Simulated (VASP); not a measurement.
Here is a VASP 6.6.1 calculation.

The input INCAR:

```
PREC     = Accurate       # precision mode
ENCUT    = 600            # plane-wave cutoff, eV
EDIFF    = 1E-7           # SCF threshold, eV
ISMEAR   = 0              # smearing method
SIGMA    = 0.05           # smearing width, eV
LREAL    = False          # projectors in reciprocal space
LASPH    = True           # aspherical terms in the spheres
NELM     = 100            # most SCF steps
ALGO     = Normal         # electronic algorithm
ISIF     = 3              # what is computed and relaxed
LWAVE    = False          # write WAVECAR
LCHARG   = False          # write CHGCAR
METAGGA  = R2SCAN         # meta-GGA
LMIXTAU  = True         
IBRION   = 2              # ionic algorithm
NSW      = 40             # ionic steps
EDIFFG   = -0.005         # ionic threshold
```

The input KPOINTS:

```
Automatic mesh
0
Gamma
  6 6 6
```

POSCAR

```
Ti3InC
1.0
    4.2355610800      0.0000000000      0.0000000000
    0.0000000000      4.2355610800      0.0000000000
    0.0000000000      0.0000000000      4.2355610800
In Ti C
1 3 1
Direct
    0.0000000000      0.0000000000      0.0000000000
    0.0000000000      0.5000000000      0.5000000000
    0.5000000000      0.0000000000      0.5000000000
    0.5000000000      0.5000000000      0.0000000000
    0.5000000000      0.5000000000      0.5000000000
```

Potentials or basis: VASP PAW PBE potentials, release 64 (In_d, Ti_sv, C).

Command:

```bash
$ cat potpaw_PBE.64/In_d/POTCAR potpaw_PBE.64/Ti_sv/POTCAR potpaw_PBE.64/C/POTCAR > POTCAR
$ mpirun -np 1 vasp_std > vasp.out
```

Estimate the relaxed volume.

15.21 Å³/atom.

What does it give for the relaxed cell?

a = 4.237 Å, b = 4.237 Å, c = 4.237 Å, α = 90.00°, β = 90.00°, γ = 90.00°.

Final structure:
```
CELL_PARAMETERS angstrom
4.23712 0.00000 0.00000
0.00000 4.23712 0.00000
0.00000 0.00000 4.23712
ATOMIC_POSITIONS crystal
In 0.00000 0.00000 0.00000
Ti 0.00000 0.50000 0.50000
Ti 0.50000 0.00000 0.50000
Ti 0.50000 0.50000 0.00000
C 0.50000 0.50000 0.50000
```

Caveat: the PAW data sets were made with another functional, which shifts forces and pressure a little.

Run time: the r2SCAN cell relaxation behind this (5 atoms in its input) took 2.9 min of wall time on one MPI rank of Intel Xeon 6975P-C (Granite Rapids). The host was shared with other jobs.
